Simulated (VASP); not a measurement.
The system is CoIr.

```
Co Ir
1.0
     2.67464    0.00000    0.00000
    -1.33732    2.31631    0.00000
     0.00000    0.00000    4.10252
Co Ir
1 1
Direct
  0.00000 0.00000 0.00000
  0.66667 0.33333 0.50000
```

The cell comes from a database or a generator and needn't be the stable form of this composition.

| Quantity | Value |
| --- | --- |
| Program | VASP 6.6.1 |
| Task | relaxation of cell and atoms |
| Functional | PBE |
| Potentials or basis | VASP PAW PBE potentials, release 64 (Co, Ir) |
| Cutoff | 600 eV |
| k mesh | 9 × 9 × 4 |
| Occupations | gaussian, width 0.1 eV |
| Spin | collinear spin, typed start |
| Starting moments | [3.0, 1.0] μB |

At the start: pressure 5.7 GPa; volume 12.71 Å³/atom.

Q: Where does the relaxation end?

A: Over 4 steps the energy falls by 6.1 meV/atom and the volume is 13.00 Å³/atom (+2.3 %); space group P-6m2 (No. 187, to 0.05 Å); moment 1.95 μB per cell.

The path:
```
step  energy change (eV)  largest force (eV/Å)  pressure (GPa)  volume (Å³)
   1              0.0000                0.0000            5.70        25.42
   2              0.0252                0.0000          -10.03        27.12
   3             -0.0109                0.0000           -0.38        26.00
   4             -0.0122                0.0000           -0.01        25.99
```

Final structure:
```yaml
crystal:
  lattice:
    - [2.68222, 0.00000, 0.00000]
    - [-1.34111, 2.32287, 0.00000]
    - [0.00000, 0.00000, 4.17163]
  atoms:
    - { symbol: Co, position: [0.00000, 0.00000, 0.00000] }
    - { symbol: Ir, position: [0.66667, 0.33333, 0.50000] }
```

Caveat: the k mesh is coarse (spacing up to 0.38 Å⁻¹), so the values aren't converged.

Timing: the PBE cell relaxation behind this (2 atoms in its input) took 86 s on one MPI rank of AMD EPYC 9R45 (Zen 5). The command was `mpirun -np 1 vasp_std > vasp.out`. The host was shared with other jobs.
